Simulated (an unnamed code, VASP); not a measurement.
# Cu12Sb4S13 (I-43m) in two plane-wave programs, part 3 of 3

Aim: how closely do two programs agree when they are given the same cell, functional and k mesh? Of the first pair: The structure shown is the start of the unnamed-code relaxation below; VASP solves that cell, so the two are compared at the walk's first step.

VASP 6.6.1 and the unnamed code.

So far. Step 4 (Comparison): The forces differ by 12 meV/Å r.m.s., which is 11.7 % of the r.m.s. force of 0.100 eV/Å (both taken over all components). Moments aren't recorded for both runs of this pair, so they may hold unlike magnetic states. Step 5 (unnamed code: relaxation, LDA): This is the run of step 2 again, met here at its other cell.

### 6. VASP: single point, LDA, relaxed cell, pair 2

Level of this step: LDA, zero-moment start; plane waves and PAW (Cu, Sb, S) (VASP).

The same cell, functional (in two slightly different forms), mesh and smearing now go to VASP, with its own data sets.

Contents of INCAR:

```
SYSTEM = Cu12Sb4S13
PREC = Accurate
ENCUT = 600
EDIFF = 1E-06
NELM = 200
ISMEAR = -1
SIGMA = 0.05
LREAL = .FALSE.
ALGO = Normal
GGA = CA
NBANDS = 136
ISPIN = 2
MAGMOM = 0 0 0 0 0 0 0 0 0 0 0 0 0 0 0 0 0 0 0 0 0 0 0 0 0 0 0 0 0
LASPH = .TRUE.
LMAXMIX = 4
LORBIT = 11
LWAVE = .FALSE.
LCHARG = .FALSE.
ISIF = 2
GGA_COMPAT = .FALSE.
KPAR = 4
```

Contents of POSCAR:

```
Cu12Sb4S13
1.0
   -5.0331183710      5.0331183710      5.0331183710
    5.0331183710     -5.0331183710      5.0331183710
    5.0331183710      5.0331183710     -5.0331183710
Cu Sb S
12 4 13
Direct
    0.2224367993      0.2224367993      0.0000000000
    0.7775632007      0.0000000000      0.7775632007
    0.7500000000      0.2500000000      0.5000000000
    0.0000000000      0.7775632007      0.7775632007
    0.2224367993      0.0000000000      0.2224367993
    0.7775632007      0.7775632007      0.0000000000
    0.0000000000      0.2224367993      0.2224367993
    0.2500000000      0.5000000000      0.7500000000
    0.5000000000      0.2500000000      0.7500000000
    0.5000000000      0.7500000000      0.2500000000
    0.7500000000      0.5000000000      0.2500000000
    0.2500000000      0.7500000000      0.5000000000
    0.5539194748      0.0000000000      0.0000000000
    0.0000000000      0.0000000000      0.5539194748
    0.0000000000      0.5539194748      0.0000000000
    0.4460805252      0.4460805252      0.4460805252
    0.0000000000      0.4824385357      0.2498626925
    0.2325758432      0.7501373075      0.7501373075
    0.2498626925      0.4824385357      0.0000000000
    0.7501373075      0.7501373075      0.2325758432
    0.4824385357      0.0000000000      0.2498626925
    0.7501373075      0.2325758432      0.7501373075
    0.5175614643      0.5175614643      0.7674241568
    0.5175614643      0.7674241568      0.5175614643
    0.7674241568      0.5175614643      0.5175614643
    0.4824385357      0.2498626925      0.0000000000
    0.0000000000      0.2498626925      0.4824385357
    0.2498626925      0.0000000000      0.4824385357
    0.0000000000      0.0000000000      0.0000000000
```

Contents of KPOINTS:

```
Automatic mesh
0
Gamma
6 6 6
0 0 0
```

The projector-augmented-wave data sets are Cu, Sb and S (LDA family, release 64).

Run with:

```sh
$ mpirun -np 4 vasp_std
```

The program printed:

```text
[banner, memory and clock lines left out]
running    4 mpi-ranks, on    1 nodes
[...]
[... a notice as in an earlier step ...]

 LDA part: xc-table for (Slater(with rela. corr.)+CA(PZ))
 , standard interpolation
 POSCAR, INCAR and KPOINTS ok, starting setup
[...]
entering main loop
       N       E                     dE             d eps       ncg     rms          rms(c)
DAV:   1     0.260020392578E+04    0.26002E+04   -0.10021E+05  8704   0.228E+03
DAV:   2     0.444169557987E+03   -0.21560E+04   -0.20875E+04  8704   0.548E+02
DAV:   3    -0.755757834866E+02   -0.51975E+03   -0.49070E+03 11000   0.268E+02
DAV:   4    -0.155211451125E+03   -0.79636E+02   -0.76636E+02 13584   0.114E+02
[...]
DAV:  19    -0.144275538587E+03    0.32974E-05   -0.37822E-06  7136   0.357E-02    0.104E-02
DAV:  20    -0.144275538708E+03   -0.12076E-06   -0.19052E-05 12960   0.331E-02    0.962E-03
DAV:  21    -0.144275538165E+03    0.54297E-06   -0.17321E-06  5120   0.184E-02
   1 F= -.14427554E+03 E0= -.14419326E+03  d E =-.164556E+00  mag=    -0.0000
```

From OUTCAR (step 6):

```text
  Total        1.0054599      1.0054599      1.0054599      0.0000000      0.0000000     -0.0000000
  in kB        3.1586674      3.1586674      3.1586674      0.0000000      0.0000000     -0.0000000
  external PRESSURE =       3.1586674 kB  Pullay stress =       0.0000000 kB

 POSITION                                       TOTAL-FORCE (eV/Angst)
 -----------------------------------------------------------------------------------
      0.00000      0.00000      2.23910         0.000000     -0.000000     -0.013898
      0.00000      7.82714      0.00000         0.000000      0.013898     -0.000000
      0.00000      5.03312      2.51656         0.000000     -0.000000     -0.000000
      7.82714      0.00000      0.00000         0.013898     -0.000000     -0.000000
      0.00000      2.23910      0.00000         0.000000     -0.013898     -0.000000
      0.00000      0.00000      7.82714         0.000000     -0.000000      0.013898
      2.23910      0.00000      0.00000        -0.013898     -0.000000     -0.000000
      5.03312      2.51656      0.00000         0.000000     -0.000000     -0.000000
      2.51656      5.03312      0.00000         0.000000     -0.000000     -0.000000
      2.51656      0.00000      5.03312         0.000000     -0.000000     -0.000000
      0.00000      2.51656      5.03312         0.000000     -0.000000     -0.000000
      5.03312      0.00000      2.51656         0.000000     -0.000000     -0.000000
     -2.78794      2.78794      2.78794        -0.027100      0.027100      0.027100
      2.78794      2.78794     -2.78794         0.027100      0.027100     -0.027100
[...]
-----------------------------------------------------------------------------------
    total drift:                               -0.000007     -0.000007     -0.000009

  FREE ENERGIE OF THE ION-ELECTRON SYSTEM (eV)
  ---------------------------------------------------
  free  energy   TOTEN  =      -144.2755381649 eV

  energy  without entropy=     -144.1109817755  energy(sigma->0) =     -144.19325997

 magnetization (x)
# of ion       s       p       d       tot
------------------------------------------
    1        0.000  -0.000  -0.000  -0.000
    2        0.000  -0.000  -0.000  -0.000
    3        0.000   0.000  -0.000  -0.000
    4        0.000  -0.000  -0.000  -0.000
    5        0.000  -0.000  -0.000  -0.000
    6        0.000  -0.000  -0.000  -0.000
    7        0.000  -0.000  -0.000  -0.000
    8        0.000   0.000  -0.000  -0.000
    9        0.000   0.000  -0.000  -0.000
   10        0.000   0.000  -0.000  -0.000
   11        0.000   0.000  -0.000  -0.000
   12        0.000   0.000  -0.000  -0.000
   13        0.000   0.000   0.000   0.000
[...]
--------------------------------------------------
tot          0.000  -0.000  -0.000  -0.000

[... 1 part as in an earlier step ...]

[... 2 further parts left out ...]
[key lines of the parts left out:]
E-fermi :   6.0499
```

The run ends at a pressure of 0.32 GPa, with forces up to 0.047 eV/Å.

### 7. Differences

What differs besides the data sets and the points named for the pairs above, as far as they apply: the data sets hold 366 valence electrons in the unnamed code (on its default PAW (the set named soft_2) files) and 230 in VASP; the cutoff is 420 eV in the unnamed code and 600 eV in VASP; the unnamed code's pressure holds a Pulay correction, VASP's none. Total energies have different zeros and are not compared.

The two programs side by side:

| quantity | unnamed code | VASP | difference |
| --- | --- | --- | --- |
| pressure (GPa) | 0.00 | 0.32 | -0.32 |

The largest component of a force difference here is 27 meV/Å.

### 8. What came out

```
r.m.s. force difference (single point, LDA, start cell, pair 1)   : 12 meV/Å
difference in pressure (single point, LDA, relaxed cell, pair 2)  : -0.32 GPa
r.m.s. force difference (single point, LDA, relaxed cell, pair 2) : 12 meV/Å
```

The r.m.s. force difference is 12 meV/Å (single point, LDA, start cell, pair 1), at about the 12 meV/Å picked in this series as the mark of a large difference. The data sets hold unlike numbers of valence electrons (366 in the unnamed code and 230 in VASP), so part of the differences may come from the potentials. How closely two codes agree says nothing of how well the functional describes the real material.

[Lines on the potential files, build, host, timing and source positions are cut from VASP's logs without a mark.]

[Logs are printed without paths, hosts, clocks, repeated set-up lines and the standing remarks that a program may print on its own settings, such as how far it seeks lower states.]

[Hosts, paths, dates, database ids (printed as entryN), source tags and the programs' standing remarks are cut or masked in the printed files.]

[VASP runs that did not converge can be left out without a line of their own.]
